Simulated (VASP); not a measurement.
VASP 6.6.1 run: Ca2Ge

INCAR

```
LASPH = .TRUE.
GGA = PE
LREAL = .FALSE.
ENCUT = 520
IMIX = 1
PREC = Accurate
ISIF = 2
LCHARG = .FALSE.
NELM = 120
ISMEAR = -1
EDIFF = 1E-7
NSW = 0
LWAVE = .FALSE.
AMIX = 0.2
NBANDS = 24
NELMDL = -8
SIGMA = 0.02
IBRION = -1
```

KPOINTS

```
KPOINTS created by Atomic Simulation Environment
0
Gamma
6 6 6
0 0 0
```

POSCAR

```
Ca Ge
 1.0000000000000000
     0.0000000000000000    3.7162372344999999    3.5520666498000000
     3.7162372344999999    0.0000000000000000    3.5520666498000000
     3.7162372344999999    3.7162372344999999    0.0000000000000000
 Ca  Ge
   2   1
Cartesian
  5.5743558517500000  5.5743558517500000  5.3280999746999989
  1.8581186172499999  1.8581186172499999  1.7760333249000000
  0.0000000000000000  0.0000000000000000  0.0000000000000000
```

The recommended PBE PAW datasets give the neutral cell 34 valence electrons.

Command

```
mpirun -np 1 vasp_std
```

How does this run end, and what does it give?

It converged. Results: gap between bands v and c on the k mesh 0.51 eV; least direct gap on the k mesh 0.51 eV; pressure -1.5 GPa. Band v is the last that the valence electrons fill when counted band by band, and c is the next.

OSZICAR

```
N       E                     dE             d eps       ncg     rms          rms(c)
DAV:   1     0.327740040278E+03    0.32774E+03   -0.17195E+04  1608   0.217E+03
DAV:   2     0.287604871442E+02   -0.29898E+03   -0.29177E+03  1456   0.652E+02
DAV:   3    -0.643063415726E+01   -0.35191E+02   -0.34966E+02  1984   0.146E+02
DAV:   4    -0.106280448256E+02   -0.41974E+01   -0.41834E+01  2688   0.401E+01
DAV:   5    -0.107118022669E+02   -0.83757E-01   -0.83744E-01  1944   0.540E+00
DAV:   6    -0.107146617020E+02   -0.28594E-02   -0.28593E-02  2352   0.884E-01
DAV:   7    -0.107147333038E+02   -0.71602E-04   -0.71601E-04  2024   0.133E-01
DAV:   8    -0.107147373460E+02   -0.40422E-05   -0.40421E-05  2560   0.271E-02    0.529E+00
DAV:   9    -0.104008116769E+02    0.31393E+00   -0.25593E-01  1536   0.213E+00    0.406E+00
DAV:  10    -0.102591127846E+02    0.14170E+00   -0.13947E-01  2232   0.146E+00    0.310E+00
...
DAV:  35    -0.101310448565E+02   -0.17853E-05   -0.41775E-07  1392   0.416E-03    0.131E-02
DAV:  36    -0.101310461365E+02   -0.12800E-05   -0.29209E-07  1408   0.339E-03    0.108E-02
DAV:  37    -0.101310470474E+02   -0.91090E-06   -0.21334E-07  1376   0.291E-03    0.890E-03
DAV:  38    -0.101310476918E+02   -0.64438E-06   -0.15261E-07  1336   0.245E-03    0.738E-03
DAV:  39    -0.101310481440E+02   -0.45223E-06   -0.11161E-07  1296   0.208E-03    0.612E-03
DAV:  40    -0.101310484586E+02   -0.31458E-06   -0.73985E-08  1064   0.173E-03    0.509E-03
DAV:  41    -0.101310486733E+02   -0.21474E-06   -0.66451E-08   976   0.157E-03    0.425E-03
DAV:  42    -0.101310488197E+02   -0.14634E-06   -0.45130E-08   912   0.129E-03    0.354E-03
DAV:  43    -0.101310489182E+02   -0.98496E-07   -0.33678E-08   888   0.110E-03
   1 F= -.10131049E+02 E0= -.10131049E+02  d E =-.633723E-07
```

On sound settings PBE gives a gap of 0.51 eV on its mesh and a pressure of -1.5 GPa for the intended cell.

Run time: the VASP run behind this (3 atoms in its input) took 3.3 min (wall time) on one MPI rank of Intel Xeon Platinum 8488C. The host was shared with other jobs.
